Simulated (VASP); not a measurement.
# LiIn3 (Pm-3m) in VASP: notebook

The runs below take LiIn3 through single point, with PBEsol.

Everything below comes from runs of VASP 6.6.1. Logs are shortened: lines on timing, memory, paths and dates and some standing lists are left out, and cuts for length are marked.

### 1 The structure

It takes space group Pm-3m (No. 221, cubic). Conventional cell: a = 4.530 Å, b = 4.530 Å, c = 4.530 Å, α = 90.00°, β = 90.00°, γ = 90.00°. Around Li (site symmetry m-3m) lie 12 In at 3.20 Å. In (site symmetry 4/mmm) is surrounded by 4 Li at 3.20 Å and 8 In at 3.20 Å.

The cell comes from a database or a generator and needn't be the stable form of this composition.

### 2 Single point, PBEsol

Contents of INCAR:

```
SYSTEM = LiIn3
ALGO = Normal ; EDIFF = 1E-7
ENCUT = 520 ; GGA = PS
ISIF = 2 ; ISMEAR = 0
LASPH = .True. ; LCHARG = .False.
LREAL = .False. ; LWAVE = .False.
NBANDS = 29 ; NELM = 60
PREC = Accurate ; SIGMA = 0.1
```

Contents of KPOINTS:

```
k-points
0
Gamma
  5 5 5
  0 0 0
```

Contents of POSCAR:

```
LiIn3
1.0
    4.5299826757      0.0000000000      0.0000000000
    0.0000000000      4.5299826757      0.0000000000
    0.0000000000      0.0000000000      4.5299826757
Li In
1 3
Direct
    0.5000000000      0.5000000000      0.5000000000
    0.5000000000      0.0000000000      0.0000000000
    0.0000000000      0.5000000000      0.0000000000
    0.0000000000      0.0000000000      0.5000000000
```

Potentials or basis: VASP PAW PBE potentials, release 64 (Li_sv, In_d).

Started as:

```sh
cat potpaw_PBE.64/Li_sv/POTCAR potpaw_PBE.64/In_d/POTCAR > POTCAR
mpirun -np 1 vasp_std > vasp.out
```

OUTCAR:

```text
SYSTEM = LiIn3
   EDIFF = 1E-7
   ENCUT = 520
   GGA = PS
   ISIF = 2
   ISMEAR = 0
   LASPH = .True.
   LREAL = .False.
   NELM = 60
   PREC = Accurate

 ion  position               nearest neighbor table
   1  0.500  0.500  0.500-   2 3.20   3 3.20   4 3.20   2 3.20   3 3.20   2 3.20   4 3.20   2 3.20
                             3 3.20   4 3.20   3 3.20   4 3.20
   2  0.500  0.000  0.000-   1 3.20   3 3.20   4 3.20   1 3.20   4 3.20   1 3.20   3 3.20   1 3.20
                             3 3.20   4 3.20   4 3.20   3 3.20
   3  0.000  0.500  0.000-   1 3.20   2 3.20   4 3.20   1 3.20   4 3.20   2 3.20   4 3.20   4 3.20
                             1 3.20   2 3.20   1 3.20   2 3.20
   4  0.000  0.000  0.500-   1 3.20   2 3.20   3 3.20   2 3.20   3 3.20   1 3.20   3 3.20   3 3.20
                             1 3.20   2 3.20   2 3.20   1 3.20

  LATTYP: Found a simple cubic cell.
 ALAT       =     4.5299826757

  Lattice vectors:

 A1 = (   4.5299826757,   0.0000000000,   0.0000000000)
 A2 = (   0.0000000000,   4.5299826757,   0.0000000000)
 A3 = (   0.0000000000,   0.0000000000,   4.5299826757)

Analysis of symmetry for initial positions (statically):
=====================================================================
 Subroutine PRICEL returns:
 Original cell was already a primitive cell.

 Routine SETGRP: Setting up the symmetry group for a
 simple cubic supercell.

 Subroutine GETGRP returns: Found 48 space group operations
[... 9 lines left out ...]

 Routine SETGRP: Setting up the symmetry group for a
 simple cubic supercell.

 Subroutine GETGRP returns: Found 48 space group operations
[... 11 lines left out ...]
                                     Primitive cell

  volume of cell :      92.9586

  direct lattice vectors                    reciprocal lattice vectors
     4.529982676  0.000000000  0.000000000     0.220751396  0.000000000  0.000000000
     0.000000000  4.529982676  0.000000000     0.000000000  0.220751396  0.000000000
     0.000000000  0.000000000  4.529982676     0.000000000  0.000000000  0.220751396

  length of vectors
     4.529982676  4.529982676  4.529982676     0.220751396  0.220751396  0.220751396

  position of ions in fractional coordinates (direct lattice)
     0.500000000  0.500000000  0.500000000
     0.500000000  0.000000000  0.000000000
     0.000000000  0.500000000  0.000000000
     0.000000000  0.000000000  0.500000000

  ion indices of the primitive-cell ions
   primitive index   ion index
                 1           1
                 2           2
                 3           3
                 4           4

----------------------------------------------------------------------------------------

 KPOINTS: k-points

Automatic generation of k-mesh.
 Grid dimensions read from file:
 generate k-points for:    5    5    5

 Generating k-lattice:

  Cartesian coordinates                     Fractional coordinates (reciprocal lattice)
     0.044150279  0.000000000  0.000000000     0.200000000  0.000000000  0.000000000
     0.000000000  0.044150279  0.000000000     0.000000000  0.200000000  0.000000000
     0.000000000  0.000000000  0.044150279     0.000000000  0.000000000  0.200000000

  Length of vectors
     0.044150279  0.044150279  0.044150279

  Shift w.r.t. Gamma in fractional coordinates (k-lattice)
     0.000000000  0.000000000  0.000000000

 Subroutine IBZKPT returns following result:
 ===========================================

 Found     10 irreducible k-points:

 Following reciprocal coordinates:
            Coordinates               Weight
  0.000000  0.000000  0.000000      1.000000
  0.200000  0.000000  0.000000      6.000000
  0.400000  0.000000  0.000000      6.000000
  0.200000  0.200000  0.000000     12.000000
  0.400000  0.200000  0.000000     24.000000
  0.400000  0.400000  0.000000     12.000000
  0.200000  0.200000  0.200000      8.000000
  0.400000  0.200000  0.200000     24.000000
  0.400000  0.400000  0.200000     24.000000
  0.400000  0.400000  0.400000      8.000000
   k-points           NKPTS =     10   k-points in BZ     NKDIM =     10   number of bands    NBANDS=     29
   number of dos      NEDOS =    301   number of ions     NIONS =      4
   total plane-waves  NPLWV =  46656
   dimension x,y,z NGX =    36 NGY =   36 NGZ =   36
   dimension x,y,z NGXF=    72 NGYF=   72 NGZF=   72
   ions per type =               1   3
   NGX,Y,Z   is equivalent  to a cutoff of  13.21, 13.21, 13.21 a.u.
   NGXF,Y,Z  is equivalent  to a cutoff of  26.42, 26.42, 26.42 a.u.
 SYSTEM =  LiIn3
   PREC   = accura    normal or accurate (medium, high low for compatibility)
   ISTART =      0    job   : 0-new  1-cont  2-samecut
   ICHARG =      2    charge: 1-file 2-atom 10-const
   ISPIN  =      1    spin polarized calculation?
   LNONCOLLINEAR =      F non collinear calculations
   LSORBIT =      F    spin-orbit coupling
   LASPH  =      T    aspherical Exc in radial PAW
   ENCUT  =  520.0 eV  38.22 Ry    6.18 a.u.   8.42  8.42  8.42*2*pi/ulx,y,z
   NELM   =     60;   NELMIN=  2; NELMDL= -5     # of ELM steps
   EDIFF  = 0.1E-06   stopping-criterion for ELM
   LREAL  =      F    real-space projection
   EDIFFG = 0.1E-05   stopping-criterion for IOM
   NSW    =      0    number of steps for IOM
   IBRION =     -1    ionic relax: 0-MD 1-quasi-New 2-CG
   NFREE  =      0    steps in history (QN), initial steepest desc. (CG)
   ISIF   =      2    stress and relaxation
   ISYM   =      2    0-nonsym 1-usesym 2-fastsym
   POTIM  = 0.5000    time-step for ionic-motion
   TEBEG  =    0.0;   TEEND  =   0.0 temperature during run
   PSTRESS=    0.0 pullay stress
   NELECT =      42.0000    total number of electrons
   NUPDOWN=      -1.0000    fix difference up-down
   EMIN   =  10.00;   EMAX   =-10.00  energy-range for DOS
   EFERMI =   0.00;   METHOD = LEGACY
   ISMEAR =     0;   SIGMA  =   0.10  broadening in eV -4-tet -1-fermi 0-gaus
   EFERMI_NEDOS =   21; number of points for ismear=-14 and -15
   IALGO  =     38    algorithm
   IMIX   =      4    mixing-type and parameters
     AMIX     =   0.40;   BMIX     =  1.00
     AMIX_MAG =   1.60;   BMIX_MAG =  1.00
  volume/ion in A,a.u.               =      23.24       156.83
  Fermi-wavevector in a.u.,A,eV,Ry     =   1.256208  2.373888 21.470773  1.578057
  Thomas-Fermi vector in A             =   2.389927
   LORBIT       =      0    0 simple, 1 ext, 2 COOP (PROOUT), +10 PAW based schemes
   GGA     = PS    functional components
   LHFCALC =     F    Hartree Fock is set to
   AEXX    =    0.0000 exact exchange contribution
   IVDW    =     0    specifies the selected vdW correction
   LEPSILON=     F    determine dielectric tensor
   LRPA    =     F    only Hartree local field effects (RPA)
 non-spin polarized calculation
 Gauss-broadening in eV      SIGMA  =   0.10
  energy-cutoff  :      520.00
  volume of cell :       92.96
 maximum number of plane-waves:      2517
 NGX is ok and might be reduce to    36
   NGX = 17   NGY = 17   NGZ = 17

 number of electron      42.0000049 magnetization

 Free energy of the ion-electron system (eV)
  ---------------------------------------------------
  ext. energy  EPLUGINS =         0.00000000
  ---------------------------------------------------
  free energy    TOTEN  =       -11.46507673 eV

  energy without entropy =      -11.43320244  energy(sigma->0) =      -11.44913959

 E-fermi :   6.5287     XC(G=0):  -9.9804

 val. band max:        6.5043078745   @ k =   0.4000   0.4000   0.2000
 cond. band min:       6.5460949811   @ k =   0.4000   0.2000   0.0000
 fundamental gap:      0.0417871067
 Fermi energy:         6.5287034296

 k-point     1 :       0.0000    0.0000    0.0000
  band No.  band energies     occupation
      1     -39.7266      2.00000
      2      -8.2560      2.00000
      3      -8.2501      2.00000
      4      -8.2501      2.00000
      5      -8.2501      2.00000
      6      -8.0435      2.00000
[... 21 lines left out ...]
     28      12.0603      0.00000
     29      12.0603      0.00000

 k-point     2 :       0.2000    0.0000    0.0000
  band No.  band energies     occupation
      1     -39.7266      2.00000
      2      -8.2402      2.00000
      3      -8.2118      2.00000
      4      -8.1952      2.00000
      5      -8.1952      2.00000
      6      -8.0352      2.00000
[... 21 lines left out ...]
     28      12.1821      0.00000
     29      12.1821      0.00000

 k-point     3 :       0.4000    0.0000    0.0000
  band No.  band energies     occupation
      1     -39.7266      2.00000
      2      -8.2230      2.00000
      3      -8.1190      2.00000
      4      -8.0490      2.00000
      5      -8.0490      2.00000
      6      -8.0147      2.00000
[... 21 lines left out ...]
     28      13.1503      0.00000
     29      13.2252      0.00000

 k-point     4 :       0.2000    0.2000    0.0000
  band No.  band energies     occupation
      1     -39.7266      2.00000
      2      -8.2038      2.00000
      3      -8.1910      2.00000
      4      -8.1680      2.00000
      5      -8.1419      2.00000
      6      -8.0139      2.00000
[... 21 lines left out ...]
     28      11.3241      0.00000
     29      12.5329      0.00000

 k-point     5 :       0.4000    0.2000    0.0000
  band No.  band energies     occupation
      1     -39.7266      2.00000
      2      -8.1759      2.00000
      3      -8.1112      2.00000
      4      -8.0412      2.00000
      5      -8.0365      2.00000
      6      -8.0017      2.00000
[... 21 lines left out ...]
     28      11.7852      0.00000
     29      13.2736      0.00000

 k-point     6 :       0.4000    0.4000    0.0000
  band No.  band energies     occupation
      1     -39.7265      2.00000
      2      -8.0984      2.00000
      3      -8.0763      2.00000
      4      -8.0496      2.00000
      5      -7.9810      2.00000
      6      -7.9665      2.00000
[... 21 lines left out ...]
     28      12.6499      0.00000
     29      13.8122      0.00000

 k-point     7 :       0.2000    0.2000    0.2000
  band No.  band energies     occupation
      1     -39.7266      2.00000
      2      -8.2052      2.00000
      3      -8.1443      2.00000
      4      -8.1443      2.00000
      5      -8.1067      2.00000
      6      -7.9699      2.00000
[... 21 lines left out ...]
     28      12.9439      0.00000
     29      12.9544      0.00000

 k-point     8 :       0.4000    0.2000    0.2000
  band No.  band energies     occupation
      1     -39.7265      2.00000
      2      -8.1663      2.00000
      3      -8.0936      2.00000
      4      -8.0615      2.00000
      5      -8.0192      2.00000
      6      -7.9870      2.00000
[... 21 lines left out ...]
     28      12.3104      0.00000
     29      13.8158      0.00000

 k-point     9 :       0.4000    0.4000    0.2000
  band No.  band energies     occupation
      1     -39.7265      2.00000
      2      -8.1250      2.00000
      3      -8.0772      2.00000
      4      -8.0553      2.00000
      5      -8.0374      2.00000
      6      -8.0169      2.00000
[... 21 lines left out ...]
     28      14.0897      0.00000
     29      14.5265      0.00000

 k-point    10 :       0.4000    0.4000    0.4000
  band No.  band energies     occupation
      1     -39.7264      2.00000
      2      -8.1372      2.00000
      3      -8.0958      2.00000
      4      -8.0958      2.00000
      5      -8.0643      2.00000
      6      -8.0391      2.00000
[... 21 lines left out ...]
     28      15.5508      0.00000
     29      15.5642      0.00000

------------------------ aborting loop because EDIFF is reached ----------------------------------------

  FORCE on cell =-STRESS in cart. coord.  units (eV):
  Direction    XX          YY          ZZ          XY          YZ          ZX
  --------------------------------------------------------------------------------------
  -------------------------------------------------------------------------------------
  Total       -0.6496507     -0.6496507     -0.6496507      0.0000000     -0.0000000      0.0000000
  in kB      -11.1969789    -11.1969789    -11.1969789      0.0000000     -0.0000000      0.0000000
  external PRESSURE =     -11.1969789 kB  Pullay stress =       0.0000000 kB

 VOLUME and BASIS-vectors are now :
 -----------------------------------------------------------------------------
  energy-cutoff  :      520.00
  volume of cell :       92.96
      direct lattice vectors                 reciprocal lattice vectors
     4.529982676  0.000000000  0.000000000     0.220751396  0.000000000  0.000000000
     0.000000000  4.529982676  0.000000000     0.000000000  0.220751396  0.000000000
     0.000000000  0.000000000  4.529982676     0.000000000  0.000000000  0.220751396

 POSITION                                       TOTAL-FORCE (eV/Angst)
 -----------------------------------------------------------------------------------
      2.26499      2.26499      2.26499         0.000000      0.000000      0.000000
      2.26499      0.00000      0.00000         0.000000      0.000000      0.000000
      0.00000      2.26499      0.00000         0.000000      0.000000      0.000000
      0.00000      0.00000      2.26499         0.000000      0.000000      0.000000
 -----------------------------------------------------------------------------------
    total drift:                                0.000000      0.000000     -0.000000

  FREE ENERGIE OF THE ION-ELECTRON SYSTEM (eV)
  ---------------------------------------------------
  free  energy   TOTEN  =       -11.4650767303 eV

  energy  without entropy=      -11.4332024438  energy(sigma->0) =      -11.44913959
```

Wall time 13 s (1 thread of Intel Xeon 6975P-C (Granite Rapids), shared host); peak memory 0.2 GiB.

Results:

- Free energy: -11.4651 eV
- Band gap on the k mesh: none (metal or under the smearing width)

Levels at points of the mesh, in eV from the Fermi level:
```csv
k point,band 17,band 18,band 19,band 20,band 21,band 22,band 23,band 24,band 25,band 26
"(0.00, 0.00, 0.00)",-9.21,-1.69,-1.69,-1.69,-1.58,-1.58,2.67,4.95,4.95,4.95
```

Caveat: the cutoff is under 1.25 times the usual one of these potentials, so pressure, stress and relaxed cells hold a basis-set (Pulay) error; the PAW data sets were made with another functional, which shifts forces and pressure a little.

(Part 1 of 2 ends here.)
